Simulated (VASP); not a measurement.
# MnV (Pm-3m) in VASP: further runs

MnV is run at these levels: BLYP, LDA, PBEsol; tasks: single point.

All numbers are computed with VASP 6.6.1; they aren't measurements. Logs are shortened: lines on timing, memory, paths and dates and some standing lists are left out, and cuts for length are marked.

## 1. The cell of the first run

It takes space group Pm-3m (No. 221, cubic). Conventional cell: a = 2.900 Å, b = 2.900 Å, c = 2.900 Å, α = 90.00°, β = 90.00°, γ = 90.00°. Within 3.3 Å of Mn (site symmetry m-3m) lie 8 V at 2.51 Å and 6 Mn at 2.90 Å. V (site symmetry m-3m) has 8 Mn at 2.51 Å and 6 V at 2.90 Å within 3.3 Å.

## 2. Single point, BLYP, collinear spin, ferromagnetic start

The input, INCAR:

```
SYSTEM = MnV
PREC = Accurate ; ENCUT = 520
EDIFF = 1E-6 ; ISMEAR = -1
SIGMA = 0.1 ; LREAL = .False.
LASPH = .True. ; NELM = 150
ALGO = Normal ; ISIF = 2
LWAVE = .False. ; LCHARG = .False.
ISPIN = 2 ; MAGMOM = 2.8 1
LORBIT = 11 ; LMAXMIX = 4
GGA = B5 ; ALDAX = 1.0
AGGAX = 1.0 ; AGGAC = 1.0
ALDAC = 0.0 ; NBANDS = 24
```

The input, KPOINTS:

```
regular mesh
0
Gamma
  10 10 10
  0 0 0
```

The input, POSCAR:

```
MnV
1.0
    2.9000000000      0.0000000000      0.0000000000
    0.0000000000      2.9000000000      0.0000000000
    0.0000000000      0.0000000000      2.9000000000
Mn V
1 1
Direct
    0.0000000000      0.0000000000      0.0000000000
    0.5000000000      0.5000000000      0.5000000000
```

Potentials or basis: VASP PAW PBE potentials, release 64 (Mn_pv, V_sv).

The run is started by

```bash
$ cat potpaw_PBE.64/Mn_pv/POTCAR potpaw_PBE.64/V_sv/POTCAR > POTCAR
$ mpirun -np 1 vasp_std > vasp.out
```

OUTCAR:

```text
SYSTEM = MnV
   PREC = Accurate
   ENCUT = 520
   EDIFF = 1E-6
   ISMEAR = -1
   LREAL = .False.
   LASPH = .True.
   NELM = 150
   ISIF = 2
   ISPIN = 2
   LORBIT = 11
   GGA = B5

 ion  position               nearest neighbor table
   1  0.000  0.000  0.000-   2 2.51   2 2.51   2 2.51   2 2.51   2 2.51   2 2.51   2 2.51   2 2.51

   2  0.500  0.500  0.500-   1 2.51   1 2.51   1 2.51   1 2.51   1 2.51   1 2.51   1 2.51   1 2.51

  LATTYP: Found a simple cubic cell.
 ALAT       =     2.9000000000

  Lattice vectors:

 A1 = (   2.9000000000,   0.0000000000,   0.0000000000)
 A2 = (   0.0000000000,   2.9000000000,   0.0000000000)
 A3 = (   0.0000000000,   0.0000000000,   2.9000000000)

Analysis of symmetry for initial positions (statically):
=====================================================================
 Subroutine PRICEL returns:
 Original cell was already a primitive cell.

 Routine SETGRP: Setting up the symmetry group for a
 simple cubic supercell.

 Subroutine GETGRP returns: Found 48 space group operations
 (whereof 48 operations were pure point group operations)
 out of a pool of 48 trial point group operations.

The static configuration has the point symmetry O_h .

Analysis of symmetry for dynamics (positions and initial velocities):
=====================================================================
 Subroutine PRICEL returns:
 Original cell was already a primitive cell.

 Routine SETGRP: Setting up the symmetry group for a
 simple cubic supercell.

 Subroutine GETGRP returns: Found 48 space group operations
 (whereof 48 operations were pure point group operations)
 out of a pool of 48 trial point group operations.

The dynamic configuration has the point symmetry O_h .

Analysis of structural, dynamic, and magnetic symmetry:
=====================================================================
 Subroutine PRICEL returns:
 Original cell was already a primitive cell.

 Routine SETGRP: Setting up the symmetry group for a
 simple cubic supercell.

 Subroutine GETGRP returns: Found 48 space group operations
 (whereof 48 operations were pure point group operations)
 out of a pool of 48 trial point group operations.

The overall configuration has the point symmetry O_h .

 Subroutine INISYM returns: Found 48 space group operations
 (whereof 48 operations are pure point group operations),
 and found     1 'primitive' translations

----------------------------------------------------------------------------------------
[... 116 lines left out ...]
  Thomas-Fermi vector in A             =   2.757536
   LORBIT       =     11    0 simple, 1 ext, 2 COOP (PROOUT), +10 PAW based schemes
   GGA     = B5    functional components
   LHFCALC =     F    Hartree Fock is set to
   AEXX    =    0.0000 exact exchange contribution
   IVDW    =     0    specifies the selected vdW correction
   LEPSILON=     F    determine dielectric tensor
   LRPA    =     F    only Hartree local field effects (RPA)
 spin polarized calculation
  energy-cutoff  :      520.00
  volume of cell :       24.39
 maximum number of plane-waves:       691
 NGX is ok and might be reduce to    24
   NGX = 11   NGY = 11   NGZ = 11

 number of electron      25.9999998 magnetization       0.0002435

 number of electron      25.9999998 magnetization      -0.0000431

 Free energy of the ion-electron system (eV)
  ---------------------------------------------------
  ext. energy  EPLUGINS =         0.00000000
  ---------------------------------------------------
  free energy    TOTEN  =       -16.25271554 eV

  energy without entropy =      -16.22192930  energy(sigma->0) =      -16.23732242

 E-fermi :  10.7196     XC(G=0): -12.8136

 val. band max:       10.7002287833   @ k =   0.5000   0.4000   0.0000
 cond. band min:      10.7322269179   @ k =   0.4000   0.1000   0.1000
 fundamental gap:      0.0319981347
 Fermi energy:        10.7196287321

 spin component 1

 k-point     1 :       0.0000    0.0000    0.0000
  band No.  band energies     occupation
      1     -53.3960      1.00000
      2     -37.0037      1.00000
      3     -37.0037      1.00000
      4     -37.0037      1.00000
      5     -27.2886      1.00000
      6     -27.2886      1.00000
[... 637 lines left out ...]
     23      29.6897      0.00000
     24      30.0173      0.00000

 [... further k-points ...]

 spin component 2

 k-point     1 :       0.0000    0.0000    0.0000
  band No.  band energies     occupation
      1     -53.3961      1.00000
      2     -37.0037      1.00000
      3     -37.0037      1.00000
      4     -37.0037      1.00000
      5     -27.2887      1.00000
      6     -27.2887      1.00000
[... 637 lines left out ...]
     23      29.6897      0.00000
     24      30.0173      0.00000

 [... further k-points ...]

------------------------ aborting loop because EDIFF is reached ----------------------------------------

  FORCE on cell =-STRESS in cart. coord.  units (eV):
  Direction    XX          YY          ZZ          XY          YZ          ZX
  --------------------------------------------------------------------------------------
  -------------------------------------------------------------------------------------
  Total        0.1373133      0.1373133      0.1373133      0.0000000      0.0000000     -0.0000000
  in kB        9.0204677      9.0204677      9.0204677      0.0000000      0.0000000     -0.0000000
  external PRESSURE =       9.0204677 kB  Pullay stress =       0.0000000 kB

 VOLUME and BASIS-vectors are now :
 -----------------------------------------------------------------------------
  energy-cutoff  :      520.00
  volume of cell :       24.39
      direct lattice vectors                 reciprocal lattice vectors
     2.900000000  0.000000000  0.000000000     0.344827586  0.000000000  0.000000000
     0.000000000  2.900000000  0.000000000     0.000000000  0.344827586  0.000000000
     0.000000000  0.000000000  2.900000000     0.000000000  0.000000000  0.344827586

 POSITION                                       TOTAL-FORCE (eV/Angst)
 -----------------------------------------------------------------------------------
      0.00000      0.00000      0.00000         0.000000      0.000000      0.000000
      1.45000      1.45000      1.45000         0.000000      0.000000      0.000000
 -----------------------------------------------------------------------------------
    total drift:                                0.000000      0.000000     -0.000000

  FREE ENERGIE OF THE ION-ELECTRON SYSTEM (eV)
  ---------------------------------------------------
  free  energy   TOTEN  =       -16.2527155450 eV

  energy  without entropy=      -16.2219293001  energy(sigma->0) =      -16.23732242

 total charge

# of ion       s       p       d       tot
------------------------------------------
    1        0.407   6.345   5.219  11.971
    2        2.343   6.264   3.069  11.677
--------------------------------------------------
tot          2.750  12.609   8.289  23.647

 magnetization (x)

# of ion       s       p       d       tot
------------------------------------------
    1        0.000   0.000   0.000   0.000
    2       -0.000  -0.000  -0.000  -0.000
--------------------------------------------------
tot          0.000   0.000  -0.000  -0.000
```

stdout:

```text
POSCAR found type information on POSCAR MnV
 POSCAR found :  2 types and       2 ions
 scaLAPACK will be used
 -----------------------------------------------------------------------------
|                                                                             |
|                                                                             |
|     You enforced a specific xc type in the INCAR file but a different       |
|     I HOPE YOU KNOW WHAT YOU ARE DOING!                                     |
|                                                                             |
 -----------------------------------------------------------------------------

 LDA part: xc-table for (Slater(with rela. corr.)+VWN5), standard interpolation
 POSCAR, INCAR and KPOINTS ok, starting setup
 FFT: planning ... GRIDC
 FFT: planning ... GRID_SOFT
 FFT: planning ... GRID
 WAVECAR not read
 entering main loop
```

Wall time 56 s (1 thread of Intel Xeon Platinum 8259CL at 2.50GHz (Skylake/Cascade Lake), shared host); peak memory 0.18 GiB.

Results:

* Free energy: -16.2527 eV
* Pressure: 0.9 GPa
* Band gap on the k mesh: zero (filled and empty bands overlap)
* Net moment: 0.00 μB per cell
* Valence electrons inside the program's atomic spheres: Mn 11.97; V 11.68

Levels at points of the mesh, in eV from the Fermi level:
Spin up:
| k point | band 11 | band 12 | band 13 | band 14 | band 15 | band 16 |
| --- | --- | --- | --- | --- | --- | --- |
| (0.00, 0.00, 0.00) | -0.91 | -0.91 | -0.91 | 1.17 | 1.17 | 2.49 |
| (0.50, 0.00, 0.00) | -1.27 | -0.74 | -0.74 | 0.05 | 0.11 | 0.11 |
| (0.50, 0.50, 0.00) | -2.28 | 0.79 | 0.85 | 1.29 | 1.29 | 1.36 |
| (0.50, 0.50, 0.50) | -2.10 | -2.10 | -2.10 | 0.84 | 0.84 | 2.30 |
Spin down:
```
           k point  band 11  band 12  band 13  band 14  band 15  band 16
(0.00, 0.00, 0.00)    -0.91    -0.91    -0.91     1.17     1.17     2.49
(0.50, 0.00, 0.00)    -1.27    -0.74    -0.74     0.05     0.11     0.11
(0.50, 0.50, 0.00)    -2.28     0.79     0.85     1.29     1.29     1.36
(0.50, 0.50, 0.50)    -2.10    -2.10    -2.10     0.84     0.84     2.30
```

Caveat: the moments typed at the start vanished in this run; the PAW data sets were made with another functional, which shifts forces and pressure a little.

## 3. Single point, LDA, collinear spin, ferromagnetic start

The input, INCAR:

```
SYSTEM = MnV
ALGO = Normal
EDIFF = 1E-7
ENCUT = 520
ISIF = 2
ISMEAR = -1
ISPIN = 2
LASPH = .True.
LCHARG = .True.
LELF = .True.
LMAXMIX = 4
LORBIT = 11
LREAL = .False.
LVHAR = .True.
LWAVE = .False.
MAGMOM = 2.8 1
NBANDS = 24
NELM = 150
PREC = Accurate
SIGMA = 0.1
```

The input, KPOINTS:

```
k-points
0
Gamma
  10 10 10
  0 0 0
```

POSCAR is that of step 2.

Potentials or basis: VASP PAW LDA potentials, release 64 (Mn_pv, V_sv).

The run is started by

```bash
$ cat potpaw_LDA.64/Mn_pv/POTCAR potpaw_LDA.64/V_sv/POTCAR > POTCAR
$ mpirun -np 1 vasp_std > vasp.out
```

It took 42 s on 1 thread of Intel Xeon Platinum 8259CL at 2.50GHz (Skylake/Cascade Lake), shared host; peak memory 0.17 GiB.

The run converged. Its results:

- Free energy: -20.5719 eV
- Pressure: -21.4 GPa
- Band gap on the k mesh: zero (filled and empty bands overlap)
- Net moment: 0.00 μB per cell
- Valence electrons inside the program's atomic spheres: Mn 11.94; V 11.65

Levels at points of the mesh, in eV from the Fermi level:
Spin up:
```tsv
k point	band 10	band 11	band 12	band 13	band 14	band 15	band 16	band 17
(0.00, 0.00, 0.00)	-3.98	-0.83	-0.83	-0.83	1.13	1.13	2.60	2.60
(0.50, 0.00, 0.00)	-1.92	-1.30	-0.67	-0.67	0.15	0.17	0.17	1.46
(0.50, 0.50, 0.00)	-2.22	-2.22	0.70	0.81	1.16	1.16	1.41	2.27
(0.50, 0.50, 0.50)	-2.11	-2.11	-2.11	-2.11	0.75	0.75	2.34	2.34
```
Spin down:
```tsv
k point	band 10	band 11	band 12	band 13	band 14	band 15	band 16	band 17
(0.00, 0.00, 0.00)	-3.98	-0.83	-0.83	-0.83	1.13	1.13	2.60	2.60
(0.50, 0.00, 0.00)	-1.92	-1.30	-0.67	-0.67	0.15	0.17	0.17	1.46
(0.50, 0.50, 0.00)	-2.22	-2.22	0.70	0.81	1.16	1.16	1.41	2.27
(0.50, 0.50, 0.50)	-2.11	-2.11	-2.11	-2.11	0.75	0.75	2.34	2.34
```

Caveat: the cell stands under tension; the moments typed at the start vanished in this run.

## 4. Single point, PBEsol, collinear spin, ferromagnetic start

The input, INCAR:

```
ALGO = Normal
EDIFF = 1E-7
ENCUT = 520
GGA = PS
ISIF = 2
ISMEAR = -1
ISPIN = 2
LASPH = True
LCHARG = False
LMAXMIX = 4
LORBIT = 11
LREAL = False
LWAVE = False
MAGMOM = 2.8 1
NBANDS = 24
NELM = 150
PREC = Accurate
SIGMA = 0.1
```

The input, KPOINTS:

```
k-points
0
Gamma
  10 10 10
```

POSCAR is that of step 3.

Potentials or basis: VASP PAW PBE potentials, release 64 (Mn_pv, V_sv).

The run is started by

```bash
$ cat potpaw_PBE.64/Mn_pv/POTCAR potpaw_PBE.64/V_sv/POTCAR > POTCAR
$ mpirun -np 1 vasp_std > vasp.out
```

Run time: 48 s. Hardware: 1 thread of Intel Xeon Platinum 8259CL at 2.50GHz (Skylake/Cascade Lake), shared host; peak memory 0.18 GiB.

It converged, with:

```
Free energy                                           : -19.9077 eV
Pressure                                              : -15.0 GPa
Band gap on the k mesh                                : zero (filled and empty bands overlap)
Net moment                                            : 0.00 μB per cell
Valence electrons inside the program's atomic spheres : Mn 11.92; V 11.63
```

Levels at points of the mesh, in eV from the Fermi level:
Spin up:
| k point | band 11 | band 12 | band 13 | band 14 | band 15 | band 16 |
| --- | --- | --- | --- | --- | --- | --- |
| (0.00, 0.00, 0.00) | -0.82 | -0.82 | -0.82 | 1.17 | 1.17 | 2.61 |
| (0.50, 0.00, 0.00) | -1.28 | -0.67 | -0.67 | 0.15 | 0.19 | 0.19 |
| (0.50, 0.50, 0.00) | -2.21 | 0.75 | 0.86 | 1.07 | 1.07 | 1.43 |
| (0.50, 0.50, 0.50) | -2.12 | -2.12 | -2.12 | 0.80 | 0.80 | 2.38 |
Spin down:
```
           k point  band 11  band 12  band 13  band 14  band 15  band 16
(0.00, 0.00, 0.00)    -0.82    -0.82    -0.82     1.17     1.17     2.61
(0.50, 0.00, 0.00)    -1.28    -0.67    -0.67     0.15     0.19     0.19
(0.50, 0.50, 0.00)    -2.21     0.75     0.86     1.07     1.07     1.43
(0.50, 0.50, 0.50)    -2.11    -2.11    -2.11     0.80     0.80     2.38
```

Caveat: the cell stands under tension; the moments typed at the start vanished in this run; the PAW data sets were made with another functional, which shifts forces and pressure a little.

The gap in the log of VASP goes by the Fermi energy; the results here count the filled bands.